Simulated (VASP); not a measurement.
**AlAs: time-dependent DFT spectra**

Aim: the absorption of AlAs from time-dependent DFT with and without exact exchange. The cell is of the zinc-blende type, one of the forms listed for this formula. The start is a cell from a database of measured crystal structures.

Main program and level: VASP 6.6.1; LDA; plane waves and PAW (As, Al), in the first sound run; inputs show where later runs differ.

## Step 1: Set-up

The structure is cubic, space group F-43m (No. 216). The conventional cell has a = 5.661 Å, b = 5.661 Å, c = 5.661 Å, α = 90.00°, β = 90.00°, γ = 90.00°. Nearest to As lie 4 Al at 2.45 Å. Nearest to Al lie 4 As at 2.45 Å. Farther neighbours are not listed.

Coordinates:

```cif
data_structure
_symmetry_space_group_name_H-M 'F-43m'
_symmetry_Int_Tables_number 216
_cell_length_a 5.6608
_cell_length_b 5.6608
_cell_length_c 5.6608
_cell_angle_alpha 90.000
_cell_angle_beta 90.000
_cell_angle_gamma 90.000
_cell_volume 181.40
loop_
_atom_site_label
_atom_site_type_symbol
_atom_site_symmetry_multiplicity
_atom_site_Wyckoff_symbol
_atom_site_fract_x
_atom_site_fract_y
_atom_site_fract_z
_atom_site_occupancy
As1 As 4 c 0.25000 0.25000 0.25000 1
Al1 Al 4 a 0.00000 0.00000 0.00000 1
```

## Step 2: Ground state at LDA

The orbitals come from a self-consistent LDA run. EDIFF is tight for accurate orbitals, and a narrow smearing avoids fractional occupations.

The input, INCAR:

```
SYSTEM = AlAs
PREC = Accurate
ENCUT = 300
EDIFF = 1E-08
NELM = 100
ISMEAR = 0
SIGMA = 0.01
LREAL = .FALSE.
ALGO = Normal
GGA = CA
NBANDS = 10
LORBIT = 11
LWAVE = .TRUE.
LCHARG = .FALSE.
KPAR = 8
```

The input, POSCAR:

```
AlAs
1.0
    0.0000000000      2.8304000000      2.8304000000
    2.8304000000      0.0000000000      2.8304000000
    2.8304000000      2.8304000000      0.0000000000
As Al
1 1
Direct
    0.7500000000      0.7500000000      0.7500000000
    0.0000000000      0.0000000000      0.0000000000
```

The input, KPOINTS:

```
Automatic mesh
0
Gamma
6 6 6
0 0 0
```

PAW data sets: As and Al (PBE family, release 64).

Launch:

```sh
$ mpirun -np 8 vasp_std
```

Output:

```text
[banner, memory and clock lines left out]
running    8 mpi-ranks, on    1 nodes
 distrk:  each k-point on    1 cores,    8 groups
 distr:  one band on    1 cores,    1 groups

 POSCAR found type information on POSCAR AsAl
 POSCAR found :  2 types and       2 ions
|                                                                             |
|           W    W    AA    RRRRR   N    N  II  N    N   GGGG   !!!           |
|           W    W   A  A   R    R  NN   N  II  NN   N  G    G  !!!           |
|           W    W  A    A  R    R  N N  N  II  N N  N  G       !!!           |
|           W WW W  AAAAAA  RRRRR   N  N N  II  N  N N  G  GGG   !            |
|           WW  WW  A    A  R   R   N   NN  II  N   NN  G    G                |
|           W    W  A    A  R    R  N    N  II  N    N   GGGG   !!!           |
|                                                                             |
|     For optimal performance we recommend to set                             |
|       NCORE = 2 up to number-of-cores-per-socket                            |
|     NCORE specifies how many cores store one orbital (NPAR=cpu/NCORE).      |
|     This setting can greatly improve the performance of VASP for DFT.       |
|     The default, NCORE=1 might be grossly inefficient on modern             |
|     multi-core architectures or massively parallel machines. Do your        |
|     Unfortunately you need to use the default for GW and RPA                |
|     calculations (for HF NCORE is supported but not extensively tested      |
|     yet).                                                                   |
|                                                                             |

|                                                                             |
|               ----> ADVICE to this user running VASP <----                  |
|                                                                             |
|     You enforced a specific xc type in the INCAR file but a different       |
|     [... a line on the potential file left out ...]
|     I HOPE YOU KNOW WHAT YOU ARE DOING!                                     |
|                                                                             |

 LDA part: xc-table for (Slater(with rela. corr.)+CA(PZ))
 , standard interpolation
 POSCAR, INCAR and KPOINTS ok, starting setup
 FFT: planning ... GRIDC
 FFT: planning ... GRID_SOFT
 FFT: planning ... GRID
 WAVECAR not read
 entering main loop
       N       E                     dE             d eps       ncg     rms          rms(c)
DAV:   1     0.509041514638E+01    0.50904E+01   -0.21858E+03   344   0.364E+02
DAV:   2    -0.103295885644E+02   -0.15420E+02   -0.15117E+02   412   0.737E+01
DAV:   3    -0.108242267659E+02   -0.49464E+00   -0.49421E+00   386   0.132E+01
DAV:   4    -0.108269044314E+02   -0.26777E-02   -0.26776E-02   390   0.120E+00
DAV:   5    -0.108269398622E+02   -0.35431E-04   -0.35431E-04   386   0.130E-01    0.319E+00
DAV:   6    -0.105540482462E+02    0.27289E+00   -0.46046E-01   348   0.262E+00    0.181E+00
DAV:   7    -0.104950009436E+02    0.59047E-01   -0.20105E-01   366   0.183E+00    0.666E-01
DAV:   8    -0.104914081493E+02    0.35928E-02   -0.13572E-02   348   0.561E-01    0.841E-02
DAV:   9    -0.104913680521E+02    0.40097E-04   -0.70987E-04   356   0.143E-01    0.402E-02
DAV:  10    -0.104913815242E+02   -0.13472E-04   -0.33239E-05   368   0.317E-02    0.965E-03
DAV:  11    -0.104913826169E+02   -0.10927E-05   -0.30357E-06   380   0.892E-03    0.562E-03
DAV:  12    -0.104913822945E+02    0.32242E-06   -0.15633E-06   346   0.503E-03    0.129E-03
DAV:  13    -0.104913822935E+02    0.96924E-09   -0.49931E-08   374   0.138E-03
   1 F= -.10491382E+02 E0= -.10491382E+02  d E =-.165314E-38
 writing wavefunctions
```

It took 1 s on 8 MPI ranks of Intel Xeon 6975P-C (Granite Rapids), shared host; peak memory 0.94 GiB; 4 s of CPU time.

Lines that name or quote the potential files are left out of all logs, and their timing lines are given in words.

From OUTCAR (step 2):

```text
ion  position               nearest neighbor table
   1  0.750  0.750  0.750-   2 2.45   2 2.45   2 2.45   2 2.45
   2  0.000  0.000  0.000-   1 2.45   1 2.45   1 2.45   1 2.45

  LATTYP: Found a face centered cubic cell.
 ALAT       =     5.6608000000

 Subroutine GETGRP returns: Found 24 space group operations
 (whereof 24 operations were pure point group operations)

The static configuration has the point symmetry T_d .

 Found     16 irreducible k-points:

   k-points           NKPTS =     16   k-points in BZ     NKDIM =     16   number of bands    NBANDS=     10

   dimension x,y,z NGX =    24 NGY =   24 NGZ =   24
   dimension x,y,z NGXF=    48 NGYF=   48 NGZF=   48

   ENCUT  =  300.0 eV  22.05 Ry    4.70 a.u.   5.65  5.65  5.65*2*pi/ulx,y,z

   NELECT =       8.0000    total number of electrons

 k-points in reciprocal lattice and weights: Automatic mesh
   0.00000000  0.00000000  0.00000000       0.005
   0.16666667  0.00000000  0.00000000       0.037
   0.33333333  0.00000000  0.00000000       0.037
   0.50000000  0.00000000  0.00000000       0.019
   0.16666667  0.16666667  0.00000000       0.028
   0.33333333  0.16666667  0.00000000       0.111
   0.50000000  0.16666667  0.00000000       0.111
  -0.33333333  0.16666667  0.00000000       0.111
  -0.16666667  0.16666667  0.00000000       0.056
[...]
-0.33333333  0.33333333  0.16666667       0.111
  -0.33333333  0.50000000  0.16666667       0.056

 average (electrostatic) potential at core
       1 -49.3017       2 -75.7057

 E-fermi :   3.7655

 k-point     1 :       0.0000    0.0000    0.0000
  band No.  band energies     occupation
      1      -8.2229      2.00000
      2       3.6761      2.00000
      3       3.6761      2.00000
      4       3.6761      2.00000
      5       5.5710      0.00000
      6       7.9192      0.00000
      7       7.9192      0.00000
      8       7.9192      0.00000
      9      12.3001      0.00000
    ...

 k-point     2 :       0.1667    0.0000    0.0000
  band No.  band energies     occupation
      1      -7.9547      2.00000
      2       1.5461      2.00000
      3       3.4115      2.00000
      4       3.4115      2.00000
      5       6.3842      0.00000
      6       8.3552      0.00000
      7       8.3552      0.00000
      8       8.7789      0.00000
      9      11.8983      0.00000
    ...

 k-point     3 :       0.3333    0.0000    0.0000
  band No.  band energies     occupation
      1      -7.2756      2.00000
      2      -0.8526      2.00000
      3       3.0098      2.00000
      4       3.0098      2.00000
      5       5.9296      0.00000
      6       8.4913      0.00000
      7       8.4913      0.00000
      8      11.0349      0.00000
      9      12.6975      0.00000
    ...

  Total       -0.1766304     -0.1766304     -0.1766304      0.0000000      0.0000000     -0.0000000
  in kB       -6.2402586     -6.2402586     -6.2402586      0.0000000      0.0000000     -0.0000000
  external PRESSURE =      -6.2402586 kB  Pullay stress =       0.0000000 kB

  energy-cutoff  :      300.00
  volume of cell :       45.35
      direct lattice vectors                 reciprocal lattice vectors
     0.000000000  2.830400000  2.830400000    -0.176653477  0.176653477  0.176653477
     2.830400000  0.000000000  2.830400000     0.176653477 -0.176653477  0.176653477
     2.830400000  2.830400000  0.000000000     0.176653477  0.176653477 -0.176653477

 POSITION                                       TOTAL-FORCE (eV/Angst)
 -----------------------------------------------------------------------------------
      4.24560      4.24560      4.24560        -0.000000     -0.000000     -0.000000
      0.00000      0.00000      0.00000         0.000000      0.000000      0.000000
 -----------------------------------------------------------------------------------
    total drift:                               -0.000000     -0.000000     -0.000000

  FREE ENERGIE OF THE ION-ELECTRON SYSTEM (eV)
  ---------------------------------------------------
  free  energy   TOTEN  =       -10.4913822935 eV

  energy  without entropy=      -10.4913822935  energy(sigma->0) =      -10.49138229

 total charge
# of ion       s       p       d       tot
------------------------------------------
    1        1.204   1.689   0.024   2.917
    2        0.400   0.375   0.000   0.775
--------------------------------------------------
tot          1.604   2.064   0.024   3.692

[... 3 further parts left out ...]
```

The gap is read on the k-mesh alone, so it is an upper bound where the band edges lie off the mesh. The PAW data sets were made with PBE, though LDA sets exist; this is a small mismatch.

This step gave:

```yaml
free_energy_toten: -10.49 eV
fermi_energy: 3.765 eV
pressure: -0.6240 GPa
gap_on_the_k_mesh: 1.327 eV
least_direct_gap_on_the_k_mesh: 1.895 eV
```

## Step 3: Empty bands, functional LDA

ALGO = Exact diagonalises the converged Hamiltonian in one step, and LOPTICS writes the k-derivatives of the orbitals (WAVEDER), which give the transition dipoles.

The input, INCAR:

```
SYSTEM = AlAs
PREC = Accurate
ENCUT = 300
ISMEAR = 0
SIGMA = 0.01
LREAL = .FALSE.
GGA = CA
NBANDS = 24
ALGO = Exact
NELM = 1
LWAVE = .TRUE.
LCHARG = .FALSE.
LOPTICS = .TRUE.
NEDOS = 1000
CSHIFT = 0.1
```

POSCAR is that of step 2.

KPOINTS is that of step 2.

Launch:

```sh
$ mpirun -np 8 vasp_std
```

Output:

```text
[banner, memory and clock lines left out]
running    8 mpi-ranks, on    1 nodes
 distrk:  each k-point on    8 cores,    1 groups
 distr:  one band on    1 cores,    8 groups

 POSCAR found type information on POSCAR AsAl
 POSCAR found :  2 types and       2 ions
 [... a notice as in an earlier step ...]

 [... a notice as in an earlier step ...]

 LDA part: xc-table for (Slater(with rela. corr.)+CA(PZ))
 , standard interpolation
 found WAVECAR, reading the header
  number of bands has changed, file:    10 present:    24
  trying to continue reading WAVECAR, but it might fail
 POSCAR, INCAR and KPOINTS ok, starting setup
 FFT: planning ... GRIDC
 FFT: planning ... GRID_SOFT
 FFT: planning ... GRID
 reading WAVECAR
 random initialization beyond band           10
 the WAVECAR file was read successfully
 initial charge from wavefunction
 entering main loop
       N       E                     dE             d eps       ncg     rms          rms(c)
DIA:   1    -0.104913822940E+02   -0.10491E+02    0.00000E+00     0   0.000E+00
   1 F= -.10491382E+02 E0= -.10491382E+02  d E =-.730275E-12
 writing wavefunctions
 optical routines
 imaginary and real dielectric function
 recalculating local potential from charge density
 direction            1
 direction            2
 direction            3
```

Elapsed: 2.2 s, on 8 MPI ranks; peak memory 0.88 GiB; 11 s of CPU time.

OUTCAR, selected parts (step 3):

```text
The static configuration has the point symmetry T_d .

 Found     16 irreducible k-points:

   k-points           NKPTS =     16   k-points in BZ     NKDIM =     16   number of bands    NBANDS=     24

   NELECT =       8.0000    total number of electrons

 E-fermi :   3.7191

 k-point     2 :       0.1667    0.0000    0.0000
  band No.  band energies     occupation
      1      -7.9547      2.00000
      2       1.5460      2.00000
      3       3.4114      2.00000
      4       3.4114      2.00000
      5       6.3842      0.00000
      6       8.3552      0.00000
      7       8.3552      0.00000
      8       8.7788      0.00000
      9      11.8983      0.00000
    ...

 k-point     3 :       0.3333    0.0000    0.0000
  band No.  band energies     occupation
      1      -7.2757      2.00000
      2      -0.8527      2.00000
      3       3.0098      2.00000
      4       3.0098      2.00000
      5       5.9296      0.00000
      6       8.4913      0.00000
      7       8.4913      0.00000
      8      11.0348      0.00000
      9      12.6975      0.00000
    ...

  Total       -0.1759308     -0.1759308     -0.1759308     -0.0000000     -0.0000000      0.0000000
  in kB       -6.2155415     -6.2155415     -6.2155415     -0.0000000     -0.0000000      0.0000000
  external PRESSURE =      -6.2155415 kB  Pullay stress =       0.0000000 kB

  FREE ENERGIE OF THE ION-ELECTRON SYSTEM (eV)
  ---------------------------------------------------
  free  energy   TOTEN  =       -10.4913822940 eV

  energy  without entropy=      -10.4913822940  energy(sigma->0) =      -10.49138229

 plasma frequency squared (from intraband transitions) (eV^2)
  --------------------------------------------------------------------------------------
       0.000       0.000      -0.000
       0.000       0.000      -0.000
      -0.000      -0.000       0.000

[... 9 parts as in an earlier step ...]

[... 4 further parts left out ...]
```

WAVECAR now holds 24 bands for 8 electrons. Its independent-particle dielectric tensor has xx, yy, zz = 12.2, 12.2, 12.2 on this mesh, which isn't tested for convergence in mesh or bands and lacks local fields.

(Part 1 of 3 ends here.)

[Lines on the potential files, build, host, timing and source positions are cut from VASP's logs without a mark.]

[Logs are printed without paths, hosts, clocks, repeated set-up lines and the standing remarks that a program may print on its own settings, such as how far it seeks lower states.]

[Hosts, paths, dates, database ids (printed as entryN), source tags and the programs' standing remarks are cut or masked in the printed files.]

[Pressures printed for these runs are not shown converged in the cutoff: they can be off by several GPa and have the wrong sign.]

[In band tables of VASP the shares of atoms and orbitals are scaled to a sum of 1 inside the atoms' spheres.]
